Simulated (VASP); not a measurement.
# TlCuF3 (P4/mmm) in VASP: single point with PBEsol+U

Aim: the single point of TlCuF3 with PBEsol+U.

Everything below comes from runs of VASP 6.6.1. Logs are shortened: lines on timing, memory, paths and dates and some standing lists are left out, and cuts for length are marked.

### 1 The cell of the first run

Symmetry: P4/mmm, No. 123, tetragonal system. Conventional cell: a = 4.091 Å, b = 4.091 Å, c = 4.076 Å, α = 90.00°, β = 90.00°, γ = 90.00°. Tl (site symmetry 4/mmm) has 12 F at 2.89 Å and 8 Cu at 3.54 Å within 3.8 Å. Cu (site symmetry 4/mmm) has 6 F at 2.04 to 2.05 Å within 2.7 Å. F (site symmetry 4/mmm) has 2 Cu at 2.04 Å within 2.7 Å. F (site symmetry mmm) has 2 Cu at 2.05 Å within 2.7 Å. Within 2.7 Å of F (site symmetry mmm) lie 2 Cu at 2.05 Å.

### 2 Single point, PBEsol+U, collinear spin

File INCAR:

```
PREC = Accurate
ENCUT = 520
EDIFF = 1E-6
ISMEAR = -1
SIGMA = 0.05
LREAL = F
LASPH = T
NELM = 150
ALGO = Normal
ISIF = 2
LWAVE = F
LCHARG = F
ISPIN = 2
MAGMOM = 0 0 0.89 -0.89 0 0 0.02 -0.02 0 0
LORBIT = 11
LMAXMIX = 4
LDAU = T
LDAUTYPE = 2
LDAUL = -1 2 -1
LDAUU = 0 6 0
LDAUJ = 0 0 0
LDAUPRINT = 1
GGA = PS
NBANDS = 60
KPAR = 4
```

File KPOINTS:

```
regular mesh
0
Gamma
  8 4 8
```

File POSCAR:

```
TlCuF3
1.0
    4.0905166900      0.0000000000      0.0000000000
    0.0000000000      8.1810333800      0.0000000000
    0.0000000000      4.0905166900      4.0763285200
Tl Cu F
2 2 6
Direct
    0.5000000000      0.0000000000      0.5000000000
    0.5000000000      0.5000000000      0.5000000000
    0.0000000000      0.0000000000      0.0000000000
    0.0000000000      0.5000000000      0.0000000000
    0.0000000000      0.7500000000      0.5000000000
    0.0000000000      0.2500000000      0.5000000000
    0.5000000000      0.0000000000      0.0000000000
    0.5000000000      0.5000000000      0.0000000000
    0.0000000000      0.2500000000      0.0000000000
    0.0000000000      0.7500000000      0.0000000000
```

Potentials or basis: VASP PAW PBE potentials, release 64 (Tl_d, Cu, F).

Launch:

```
$ cat potpaw_PBE.64/Tl_d/POTCAR potpaw_PBE.64/Cu/POTCAR potpaw_PBE.64/F/POTCAR > POTCAR
$ mpirun -np 4 vasp_std > vasp.out
```

OUTCAR:

```text
PREC = Accurate
   ENCUT = 520
   EDIFF = 1E-6
   ISMEAR = -1
   LREAL = F
   LASPH = T
   NELM = 150
   ISIF = 2
   ISPIN = 2
   LORBIT = 11
   GGA = PS

 ion  position               nearest neighbor table
   1  0.500  0.000  0.500-   7 2.89  10 2.89   7 2.89   8 2.89   9 2.89   8 2.89  10 2.89   9 2.89
                             5 2.89   6 2.89   5 2.89   6 2.89   2 4.08   2 4.08   2 4.09   2 4.09
   2  0.500  0.500  0.500-   8 2.89   9 2.89   7 2.89   8 2.89  10 2.89   7 2.89   9 2.89  10 2.89
                             5 2.89   6 2.89   5 2.89   6 2.89   1 4.08   1 4.08   1 4.09   1 4.09
   3  0.000  0.000  0.000-   5 2.04   6 2.04   9 2.05  10 2.05   7 2.05   7 2.05
   4  0.000  0.500  0.000-   6 2.04   5 2.04   9 2.05  10 2.05   8 2.05   8 2.05
   5  0.000  0.750  0.500-   4 2.04   3 2.04   1 2.89   2 2.89   1 2.89   2 2.89
   6  0.000  0.250  0.500-   3 2.04   4 2.04   1 2.89   2 2.89   1 2.89   2 2.89
   7  0.500  0.000  0.000-   3 2.05   3 2.05   1 2.89   2 2.89   2 2.89   1 2.89
   8  0.500  0.500  0.000-   4 2.05   4 2.05   1 2.89   2 2.89   1 2.89   2 2.89
   9  0.000  0.250  0.000-   3 2.05   4 2.05   1 2.89   2 2.89   1 2.89   2 2.89
  10  0.000  0.750  0.000-   3 2.05   4 2.05   2 2.89   1 2.89   2 2.89   1 2.89

  LATTYP: Found a base centered orthorhombic cell.
 ALAT       =     8.1526570400
 B/A-ratio  =     1.0034806248
 C/A-ratio  =     0.5017403124

  Lattice vectors:

 A1 = (   0.0000000000,  -4.0905166900,  -4.0763285200)
 A2 = (   0.0000000000,   4.0905166900,  -4.0763285200)
 A3 = (   4.0905166900,   0.0000000000,   0.0000000000)

Analysis of symmetry for initial positions (statically):
=====================================================================
 Subroutine PRICEL returns following result:

  LATTYP: Found a simple tetragonal cell.
 ALAT       =     4.0905166900
 C/A-ratio  =     0.9965314480
[... 12 lines left out ...]
 Subroutine GETGRP returns: Found  8 space group operations
 (whereof  8 operations were pure point group operations)
 out of a pool of  8 trial point group operations.

The static configuration has the point symmetry D_2h.

Analysis of symmetry for dynamics (positions and initial velocities):
=====================================================================
 Subroutine PRICEL returns following result:

  LATTYP: Found a simple tetragonal cell.
 ALAT       =     4.0905166900
 C/A-ratio  =     0.9965314480
[... 12 lines left out ...]
 Subroutine GETGRP returns: Found  8 space group operations
 (whereof  8 operations were pure point group operations)
 out of a pool of  8 trial point group operations.

The dynamic configuration has the point symmetry D_2h.

Analysis of structural, dynamic, and magnetic symmetry:
=====================================================================
 Subroutine PRICEL returns following result:

  LATTYP: Found a simple tetragonal cell.
 ALAT       =     4.0905166900
 C/A-ratio  =     0.9965314480
[... 12 lines left out ...]
 Subroutine GETGRP returns: Found  8 space group operations
 (whereof  8 operations were pure point group operations)
 out of a pool of  8 trial point group operations.

The overall configuration has the point symmetry D_2h.

 Subroutine INISYM returns: Found  8 space group operations
 (whereof  8 operations are pure point group operations),
 and found     2 'primitive' translations

----------------------------------------------------------------------------------------

                                     Primitive cell

  volume of cell :      68.2065

  direct lattice vectors                    reciprocal lattice vectors
    -4.090516690  0.000000000  0.000000000    -0.244467894  0.000000000  0.000000000
     0.000000000  4.090516690  0.000000000     0.000000000  0.244467894  0.000000000
     0.000000000  0.000000000 -4.076328520     0.000000000  0.000000000 -0.245318795

[... 162 lines left out ...]
  o =  1.0056  v =  0.0000  0.0000  0.5395 -0.0000  0.8420  0.0000  0.0000  0.0000  0.0000  0.0000      0.0000  0.0000  0.0000  0.0000  0.0000  0.0000  0.0000  0.0000  0.0000  0.0000
  o =  1.0063  v =  0.0000  0.0000 -0.8420  0.0000  0.5395  0.0000  0.0000  0.0000  0.0000  0.0000      0.0000  0.0000  0.0000  0.0000  0.0000  0.0000  0.0000  0.0000  0.0000  0.0000

atom =   4  type =  2  l = 2

 onsite density matrix

spin component  1

  0.9779  0.0000 -0.0000  0.0000  0.0000
  0.0000  0.9796  0.0000 -0.0000  0.0000
 -0.0000  0.0000  0.1573  0.0000 -0.0174
  0.0000 -0.0000  0.0000  0.9795  0.0000
  0.0000  0.0000 -0.0174  0.0000  1.0043

spin component  2

  0.9793  0.0000  0.0000  0.0000  0.0000
  0.0000  0.9806  0.0000 -0.0000  0.0000
  0.0000  0.0000  1.0061  0.0000 -0.0003
  0.0000 -0.0000  0.0000  0.9806  0.0000
  0.0000  0.0000 -0.0003  0.0000  1.0058

 occupancies and eigenvectors

  o =  0.1570  v =  0.0000  0.0000  0.9998  0.0000  0.0205  0.0000  0.0000  0.0000  0.0000  0.0000      0.0000  0.0000  0.0000  0.0000  0.0000  0.0000  0.0000  0.0000  0.0000  0.0000
  o =  0.9779  v =  1.0000  0.0000  0.0000  0.0000  0.0000  0.0000  0.0000  0.0000  0.0000  0.0000      0.0000  0.0000  0.0000  0.0000  0.0000  0.0000  0.0000  0.0000  0.0000  0.0000
  o =  0.9793  v =  0.0000  0.0000  0.0000  0.0000  0.0000  1.0000  0.0000  0.0000  0.0000  0.0000      0.0000  0.0000  0.0000  0.0000  0.0000  0.0000  0.0000  0.0000  0.0000  0.0000
  o =  0.9795  v =  0.0000 -0.0000  0.0000 -1.0000 -0.0000  0.0000  0.0000  0.0000  0.0000  0.0000      0.0000  0.0000  0.0000  0.0000  0.0000  0.0000  0.0000  0.0000  0.0000  0.0000
  o =  0.9796  v =  0.0000 -1.0000  0.0000  0.0000  0.0000  0.0000  0.0000  0.0000  0.0000  0.0000      0.0000  0.0000  0.0000  0.0000  0.0000  0.0000  0.0000  0.0000  0.0000  0.0000
  o =  0.9806  v =  0.0000  0.0000  0.0000  0.0000  0.0000  0.0000  0.0000 -0.0000 -1.0000  0.0000      0.0000  0.0000  0.0000  0.0000  0.0000  0.0000  0.0000  0.0000  0.0000  0.0000
  o =  0.9806  v =  0.0000  0.0000  0.0000  0.0000  0.0000  0.0000 -1.0000 -0.0000 -0.0000 -0.0000      0.0000  0.0000  0.0000  0.0000  0.0000  0.0000  0.0000  0.0000  0.0000  0.0000
  o =  1.0046  v =  0.0000  0.0000 -0.0205 -0.0000  0.9998  0.0000  0.0000  0.0000  0.0000  0.0000      0.0000  0.0000  0.0000  0.0000  0.0000  0.0000  0.0000  0.0000  0.0000  0.0000
  o =  1.0056  v =  0.0000  0.0000  0.0000  0.0000  0.0000  0.0000  0.0000 -0.5395  0.0000 -0.8420      0.0000  0.0000  0.0000  0.0000  0.0000  0.0000  0.0000  0.0000  0.0000  0.0000
  o =  1.0063  v =  0.0000  0.0000  0.0000  0.0000  0.0000  0.0000 -0.0000  0.8420 -0.0000 -0.5395      0.0000  0.0000  0.0000  0.0000  0.0000  0.0000  0.0000  0.0000  0.0000  0.0000

 number of electron      89.9999976 magnetization      -0.0000000

 Free energy of the ion-electron system (eV)
  ---------------------------------------------------
  ext. energy  EPLUGINS =         0.00000000
  ---------------------------------------------------
  free energy    TOTEN  =       -38.74274720 eV

  energy without entropy =      -38.74274596  energy(sigma->0) =      -38.74274658

 E-fermi :   3.0722     XC(G=0): -10.8067

 val. band max:        2.5167885757   @ k =   0.5000   0.0000   0.5000
 cond. band min:       3.5814278253   @ k =   0.0000   0.0000   0.5000
 fundamental gap:      1.0646392496
 Fermi energy:         3.0721573798

 spin component 1

 k-point     1 :       0.0000    0.0000    0.0000
  band No.  band energies     occupation
      1     -19.6291      1.00000
      2     -19.3635      1.00000
      3     -18.9606      1.00000
      4     -18.9030      1.00000
      5     -18.8502      1.00000
      6     -18.7333      1.00000
[... 2873 lines left out ...]
     56      12.8456      0.00000
     57      13.7128      0.00000

 [... further k-points ...]

 [bands above 57 left out]

------------------------ aborting loop because EDIFF is reached ----------------------------------------

  FORCE on cell =-STRESS in cart. coord.  units (eV):
  Direction    XX          YY          ZZ          XY          YZ          ZX
  --------------------------------------------------------------------------------------
  -------------------------------------------------------------------------------------
  Total        0.9573691      0.6603511     -4.9149904      0.0000000     -0.0000000      0.0000000
  in kB       11.2443535      7.7558606    -57.7268351      0.0000000     -0.0000000      0.0000000
  external PRESSURE =     -12.9088737 kB  Pullay stress =       0.0000000 kB

 VOLUME and BASIS-vectors are now :
 -----------------------------------------------------------------------------
  energy-cutoff  :      520.00
  volume of cell :      136.41
      direct lattice vectors                 reciprocal lattice vectors
     4.090516690  0.000000000  0.000000000     0.244467894  0.000000000  0.000000000
     0.000000000  8.181033380  0.000000000     0.000000000  0.122233947 -0.122659397
     0.000000000  4.090516690  4.076328520     0.000000000  0.000000000  0.245318795

 POSITION                                       TOTAL-FORCE (eV/Angst)
 -----------------------------------------------------------------------------------
      2.04526      2.04526      2.03816        -0.000000      0.000000     -0.000000
      2.04526      6.13578      2.03816        -0.000000     -0.000000     -0.000000
      0.00000      0.00000      0.00000         0.000000      0.000000     -0.000000
      0.00000      4.09052      0.00000         0.000000      0.000000     -0.000000
      0.00000      8.18103      2.03816        -0.000000      0.000000     -0.000000
      0.00000      4.09052      2.03816        -0.000000     -0.000000     -0.000000
      2.04526      0.00000      0.00000         0.000000      0.000000      0.000000
      2.04526      4.09052      0.00000         0.000000      0.000000     -0.000000
      0.00000      2.04526      0.00000        -0.000000      0.000000     -0.000000
      0.00000      6.13578      0.00000        -0.000000      0.000000     -0.000000
 -----------------------------------------------------------------------------------
    total drift:                                0.000000      0.000000      0.000000

  FREE ENERGIE OF THE ION-ELECTRON SYSTEM (eV)
  ---------------------------------------------------
  free  energy   TOTEN  =       -38.7427471981 eV

  energy  without entropy=      -38.7427459597  energy(sigma->0) =      -38.74274658

 total charge

# of ion       s       p       d       tot
------------------------------------------
    1        1.332   0.103   9.681  11.115
    2        1.332   0.103   9.681  11.115
    3        0.270   0.300   9.033   9.603
    4        0.270   0.300   9.033   9.603
    5        1.735   4.318   0.000   6.053
    6        1.735   4.318   0.000   6.053
    7        1.736   4.323   0.000   6.059
    8        1.736   4.323   0.000   6.059
    9        1.736   4.323   0.000   6.059
   10        1.736   4.323   0.000   6.059
--------------------------------------------------
tot         13.617  26.734  37.428  77.779

 magnetization (x)

# of ion       s       p       d       tot
------------------------------------------
    1        0.000   0.000   0.000   0.000
    2        0.000   0.000   0.000   0.000
    3        0.000  -0.001   0.854   0.853
    4       -0.000   0.001  -0.854  -0.853
    5        0.000   0.000   0.000   0.000
    6        0.000   0.000   0.000   0.000
    7        0.000   0.014   0.000   0.014
    8       -0.000  -0.014   0.000  -0.014
    9        0.000   0.000   0.000   0.000
   10        0.000   0.000   0.000   0.000
--------------------------------------------------
tot          0.000   0.000   0.000   0.000
```

Wall time 16 min (4 MPI ranks of Intel Xeon Platinum 8488C (Sapphire Rapids), shared host); peak memory 0.88 GiB.

Results:

```
Free energy                                           : -38.7427 eV
Pressure                                              : -1.3 GPa
Band gap on the k mesh                                : 1.06 eV
Net moment                                            : 0.00 μB per cell
Site moments                                          : Tl +0.00; Cu +0.85, -0.85; F +0.00, +0.01, -0.01 μB
Valence electrons inside the program's atomic spheres : Tl 11.12; Cu 9.60; F 6.05, 6.06
```

Eigenvalues of the final occupation matrices:
```tsv
site	spin	trace	eigenvalues
site 3 d	1	4.95	0.98 0.98 0.98 1.01 1.01
site 3 d	2	4.10	0.16 0.98 0.98 0.98 1.00
site 4 d	1	4.10	0.16 0.98 0.98 0.98 1.00
site 4 d	2	4.95	0.98 0.98 0.98 1.01 1.01
```

Caveat: the PAW data sets were made with another functional, which shifts forces and pressure a little; spin-orbit coupling is left out, which moves the levels of the heavy elements. A k mesh can miss the band edges.
